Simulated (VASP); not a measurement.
# Li3W (Fm-3m) in VASP: single point with PBEsol

Aim: the single point of Li3W with PBEsol.

All numbers are computed with VASP 6.6.1; they aren't measurements. Logs are shortened: lines on timing, memory, paths and dates and some standing lists are left out, and cuts for length are marked.

## 1. The cell of the first run

Symmetry: Fm-3m, No. 225, cubic system. Conventional cell: a = 6.452 Å, b = 6.452 Å, c = 6.452 Å, α = 90.00°, β = 90.00°, γ = 90.00°. Li (site symmetry -43m) has 10 Li at 2.79 to 3.23 Å and 4 W at 2.79 Å within 3.7 Å. Within 3.7 Å of Li (site symmetry m-3m) lie 8 Li at 2.79 Å and 6 W at 3.23 Å. W (site symmetry m-3m) has 14 Li at 2.79 to 3.23 Å within 3.7 Å.

## 2. Single point, PBEsol (Pt replaced by W, lengths x 1.030, strained)

File INCAR:

```
SYSTEM = Li3W
PREC     = Accurate       ! precision mode
ENCUT    = 520            ! plane-wave cutoff, eV
EDIFF    = 1E-6           ! SCF threshold, eV
ISMEAR   = 0              ! smearing method
SIGMA    = 0.1            ! smearing width, eV
LREAL    = .False.        ! projectors in reciprocal space
LASPH    = .True.         ! aspherical terms in the spheres
NELM     = 100            ! most SCF steps
ALGO     = Normal         ! electronic algorithm
ISIF     = 2              ! what is computed and relaxed
LWAVE    = .False.        ! write WAVECAR
LCHARG   = .False.        ! write CHGCAR
GGA      = PS             ! functional
NBANDS   = 20             ! bands
```

File KPOINTS:

```
regular mesh
0
Gamma
  6 6 6
  0 0 0
```

File POSCAR:

```
Li3W
1.0
    0.0000000000      3.2261180329      3.2261180329
    3.2261180329      0.0000000000      3.2261180329
    3.2261180329      3.2261180329      0.0000000000
Li W
3 1
Direct
    0.2500000000      0.2500000000      0.2500000000
    0.7500000000      0.7500000000      0.7500000000
    0.5000000000      0.5000000000      0.5000000000
    0.0000000000      0.0000000000      0.0000000000
```

Potentials or basis: VASP PAW PBE potentials, release 64 (Li_sv, W_sv).

Command:

```console
$ cat potpaw_PBE.64/Li_sv/POTCAR potpaw_PBE.64/W_sv/POTCAR > POTCAR
$ mpirun -np 1 vasp_std > vasp.out
```

OUTCAR:

```text
SYSTEM = Li3W
   PREC = Accurate
   ENCUT = 520
   EDIFF = 1E-6
   ISMEAR = 0
   LREAL = .False.
   LASPH = .True.
   NELM = 100
   ISIF = 2
   GGA = PS

 ion  position               nearest neighbor table
   1  0.250  0.250  0.250-   4 2.79   4 2.79   4 2.79   4 2.79
   2  0.750  0.750  0.750-   4 2.79   4 2.79   4 2.79   4 2.79
   3  0.500  0.500  0.500-
   4  0.000  0.000  0.000-   2 2.79   2 2.79   2 2.79   1 2.79   1 2.79   1 2.79   2 2.79   1 2.79

  LATTYP: Found a face centered cubic cell.
 ALAT       =     6.4522360658

  Lattice vectors:

 A1 = (   0.0000000000,   3.2261180329,   3.2261180329)
 A2 = (   3.2261180329,   0.0000000000,   3.2261180329)
 A3 = (   3.2261180329,   3.2261180329,   0.0000000000)

Analysis of symmetry for initial positions (statically):
=====================================================================
 Subroutine PRICEL returns:
 Original cell was already a primitive cell.

 Routine SETGRP: Setting up the symmetry group for a
 face centered cubic supercell.

 Subroutine GETGRP returns: Found 48 space group operations
 (whereof 48 operations were pure point group operations)
 out of a pool of 48 trial point group operations.

The static configuration has the point symmetry O_h .

Analysis of symmetry for dynamics (positions and initial velocities):
=====================================================================
 Subroutine PRICEL returns:
 Original cell was already a primitive cell.

 Routine SETGRP: Setting up the symmetry group for a
 face centered cubic supercell.

 Subroutine GETGRP returns: Found 48 space group operations
 (whereof 48 operations were pure point group operations)
 out of a pool of 48 trial point group operations.

The dynamic configuration has the point symmetry O_h .

 Subroutine INISYM returns: Found 48 space group operations
 (whereof 48 operations are pure point group operations),
 and found     1 'primitive' translations

----------------------------------------------------------------------------------------

                                     Primitive cell

  volume of cell :      67.1538

  direct lattice vectors                    reciprocal lattice vectors
     0.000000000  3.226118033  3.226118033    -0.154985030  0.154985030  0.154985030
     3.226118033  0.000000000  3.226118033     0.154985030 -0.154985030  0.154985030
     3.226118033  3.226118033  0.000000000     0.154985030  0.154985030 -0.154985030

  length of vectors
     4.562419876  4.562419876  4.562419876     0.268441946  0.268441946  0.268441946

  position of ions in fractional coordinates (direct lattice)
     0.250000000  0.250000000  0.250000000
     0.750000000  0.750000000  0.750000000
     0.500000000  0.500000000  0.500000000
     0.000000000  0.000000000  0.000000000

  ion indices of the primitive-cell ions
   primitive index   ion index
                 1           1
                 2           2
                 3           3
                 4           4

----------------------------------------------------------------------------------------

 KPOINTS: regular mesh

Automatic generation of k-mesh.
 Grid dimensions read from file:
 generate k-points for:    6    6    6

 Generating k-lattice:

  Cartesian coordinates                     Fractional coordinates (reciprocal lattice)
    -0.025830838  0.025830838  0.025830838     0.166666667  0.000000000  0.000000000
     0.025830838 -0.025830838  0.025830838     0.000000000  0.166666667  0.000000000
     0.025830838  0.025830838 -0.025830838     0.000000000  0.000000000  0.166666667

  Length of vectors
     0.044740324  0.044740324  0.044740324

  Shift w.r.t. Gamma in fractional coordinates (k-lattice)
     0.000000000  0.000000000  0.000000000

 Subroutine IBZKPT returns following result:
 ===========================================

 Found     16 irreducible k-points:

 Following reciprocal coordinates:
            Coordinates               Weight
  0.000000  0.000000  0.000000      1.000000
  0.166667  0.000000  0.000000      8.000000
  0.333333  0.000000  0.000000      8.000000
  0.500000  0.000000  0.000000      4.000000
  0.166667  0.166667  0.000000      6.000000
  0.333333  0.166667  0.000000     24.000000
[... 8 lines left out ...]
 -0.333333  0.333333  0.166667     24.000000
 -0.333333  0.500000  0.166667     12.000000
   k-points           NKPTS =     16   k-points in BZ     NKDIM =     16   number of bands    NBANDS=     20
   number of dos      NEDOS =    301   number of ions     NIONS =      4
   total plane-waves  NPLWV =  46656
   dimension x,y,z NGX =    36 NGY =   36 NGZ =   36
   dimension x,y,z NGXF=    72 NGYF=   72 NGZF=   72
   ions per type =               3   1
   NGX,Y,Z   is equivalent  to a cutoff of  13.12, 13.12, 13.12 a.u.
   NGXF,Y,Z  is equivalent  to a cutoff of  26.24, 26.24, 26.24 a.u.
 SYSTEM =  Li3W
   PREC   = accura    normal or accurate (medium, high low for compatibility)
   ISTART =      0    job   : 0-new  1-cont  2-samecut
   ICHARG =      2    charge: 1-file 2-atom 10-const
   ISPIN  =      1    spin polarized calculation?
   LNONCOLLINEAR =      F non collinear calculations
   LSORBIT =      F    spin-orbit coupling
   LASPH  =      T    aspherical Exc in radial PAW
   ENCUT  =  520.0 eV  38.22 Ry    6.18 a.u.   8.48  8.48  8.48*2*pi/ulx,y,z
   NELM   =    100;   NELMIN=  2; NELMDL= -5     # of ELM steps
   EDIFF  = 0.1E-05   stopping-criterion for ELM
   LREAL  =      F    real-space projection
   EDIFFG = 0.1E-04   stopping-criterion for IOM
   NSW    =      0    number of steps for IOM
   IBRION =     -1    ionic relax: 0-MD 1-quasi-New 2-CG
   NFREE  =      0    steps in history (QN), initial steepest desc. (CG)
   ISIF   =      2    stress and relaxation
   ISYM   =      2    0-nonsym 1-usesym 2-fastsym
   POTIM  = 0.5000    time-step for ionic-motion
   TEBEG  =    0.0;   TEEND  =   0.0 temperature during run
   PSTRESS=    0.0 pullay stress
   NELECT =      23.0000    total number of electrons
   NUPDOWN=      -1.0000    fix difference up-down
   EMIN   =  10.00;   EMAX   =-10.00  energy-range for DOS
   EFERMI =   0.00;   METHOD = LEGACY
   ISMEAR =     0;   SIGMA  =   0.10  broadening in eV -4-tet -1-fermi 0-gaus
   EFERMI_NEDOS =   21; number of points for ismear=-14 and -15
   IALGO  =     38    algorithm
   IMIX   =      4    mixing-type and parameters
     AMIX     =   0.40;   BMIX     =  1.00
     AMIX_MAG =   1.60;   BMIX_MAG =  1.00
  volume/ion in A,a.u.               =      16.79       113.29
  Fermi-wavevector in a.u.,A,eV,Ry     =   1.145409  2.164509 17.850318  1.311961
  Thomas-Fermi vector in A             =   2.282097
   LORBIT       =      0    0 simple, 1 ext, 2 COOP (PROOUT), +10 PAW based schemes
   GGA     = PS    functional components
   LHFCALC =     F    Hartree Fock is set to
   AEXX    =    0.0000 exact exchange contribution
   IVDW    =     0    specifies the selected vdW correction
   LEPSILON=     F    determine dielectric tensor
   LRPA    =     F    only Hartree local field effects (RPA)
 non-spin polarized calculation
 Gauss-broadening in eV      SIGMA  =   0.10
  energy-cutoff  :      520.00
  volume of cell :       67.15
 maximum number of plane-waves:      1821
 NGX is ok and might be reduce to    36
   NGX = 17   NGY = 17   NGZ = 17

 number of electron      22.9999980 magnetization

 Free energy of the ion-electron system (eV)
  ---------------------------------------------------
  ext. energy  EPLUGINS =         0.00000000
  ---------------------------------------------------
  free energy    TOTEN  =       -14.99779216 eV

  energy without entropy =      -14.97935304  energy(sigma->0) =      -14.98857260

 E-fermi :   2.6488     XC(G=0):  -9.2091

 val. band max:        2.5963004004   @ k =  -0.3333   0.3333   0.1667
 cond. band min:       2.7084947773   @ k =   0.1667   0.0000   0.0000
 fundamental gap:      0.1121943768
 Fermi energy:         2.6488455170

 k-point     1 :       0.0000    0.0000    0.0000
  band No.  band energies     occupation
      1     -71.2183      2.00000
      2     -41.8544      2.00000
      3     -41.4756      2.00000
      4     -41.4652      2.00000
      5     -35.3598      2.00000
      6     -35.3598      2.00000
[... 12 lines left out ...]
     19      10.0789      0.00000
     20      10.7975      0.00000

 k-point     2 :       0.1667    0.0000    0.0000
  band No.  band energies     occupation
      1     -71.2183      2.00000
      2     -41.8541      2.00000
      3     -41.4753      2.00000
      4     -41.4660      2.00000
      5     -35.3604      2.00000
      6     -35.3600      2.00000
[... 12 lines left out ...]
     19       9.5388      0.00000
     20      11.4244      0.00000

 k-point     3 :       0.3333    0.0000    0.0000
  band No.  band energies     occupation
      1     -71.2183      2.00000
      2     -41.8535      2.00000
      3     -41.4739      2.00000
      4     -41.4684      2.00000
      5     -35.3615      2.00000
      6     -35.3603      2.00000
[... 12 lines left out ...]
     19       9.9689      0.00000
     20      11.6943      0.00000

 k-point     4 :       0.5000    0.0000    0.0000
  band No.  band energies     occupation
      1     -71.2183      2.00000
      2     -41.8531      2.00000
      3     -41.4715      2.00000
      4     -41.4712      2.00000
      5     -35.3621      2.00000
      6     -35.3605      2.00000
[... 245 lines left out ...]
 k-point    15 :      -0.3333    0.3333    0.1667
  band No.  band energies     occupation
      1     -71.2183      2.00000
      2     -41.8528      2.00000
      3     -41.4717      2.00000
      4     -41.4716      2.00000
      5     -35.3618      2.00000
      6     -35.3613      2.00000
[... 12 lines left out ...]
     19      11.1920      0.00000
     20      12.2400      0.00000

 k-point    16 :      -0.3333    0.5000    0.1667
  band No.  band energies     occupation
      1     -71.2183      2.00000
      2     -41.8526      2.00000
      3     -41.4730      2.00000
      4     -41.4704      2.00000
      5     -35.3616      2.00000
      6     -35.3615      2.00000
[... 12 lines left out ...]
     19      11.9271      0.00000
     20      12.2369      0.00000

------------------------ aborting loop because EDIFF is reached ----------------------------------------

  FORCE on cell =-STRESS in cart. coord.  units (eV):
  Direction    XX          YY          ZZ          XY          YZ          ZX
  --------------------------------------------------------------------------------------
  -------------------------------------------------------------------------------------
  Total       -2.7148067     -2.7148067     -2.7148067     -0.0000000      0.0000000     -0.0000000
  in kB      -64.7707235    -64.7707235    -64.7707235     -0.0000000      0.0000000     -0.0000000
  external PRESSURE =     -64.7707235 kB  Pullay stress =       0.0000000 kB

 VOLUME and BASIS-vectors are now :
 -----------------------------------------------------------------------------
  energy-cutoff  :      520.00
  volume of cell :       67.15
      direct lattice vectors                 reciprocal lattice vectors
     0.000000000  3.226118033  3.226118033    -0.154985030  0.154985030  0.154985030
     3.226118033  0.000000000  3.226118033     0.154985030 -0.154985030  0.154985030
     3.226118033  3.226118033  0.000000000     0.154985030  0.154985030 -0.154985030

 POSITION                                       TOTAL-FORCE (eV/Angst)
 -----------------------------------------------------------------------------------
      1.61306      1.61306      1.61306        -0.000000     -0.000000      0.000000
      4.83918      4.83918      4.83918         0.000000      0.000000      0.000000
      3.22612      3.22612      3.22612        -0.000000     -0.000000     -0.000000
      0.00000      0.00000      0.00000         0.000000     -0.000000     -0.000000
 -----------------------------------------------------------------------------------
    total drift:                               -0.000000      0.000000      0.000000

  FREE ENERGIE OF THE ION-ELECTRON SYSTEM (eV)
  ---------------------------------------------------
  free  energy   TOTEN  =       -14.9977921560 eV

  energy  without entropy=      -14.9793530430  energy(sigma->0) =      -14.98857260
```

Run time: 26 s. Hardware: 1 thread of Intel Xeon Platinum 8175M at 2.50GHz (Skylake/Cascade Lake), shared host; peak memory 0.2 GiB.

Results:

```
Free energy            : -14.9978 eV
Band gap on the k mesh : zero (an odd number of electrons rules out a gap without spin polarisation)
```

Caveat: the cell differs from its parent crystal (Pt replaced by W, lengths x 1.030, strained); the cutoff is under 1.25 times the usual one of these potentials, so pressure, stress and relaxed cells hold a basis-set (Pulay) error; the PAW data sets were made with another functional, which shifts forces and pressure a little; spin-orbit coupling is left out, which moves the levels of the heavy elements.

The gap in the log of VASP goes by the Fermi energy; the results here count the filled bands.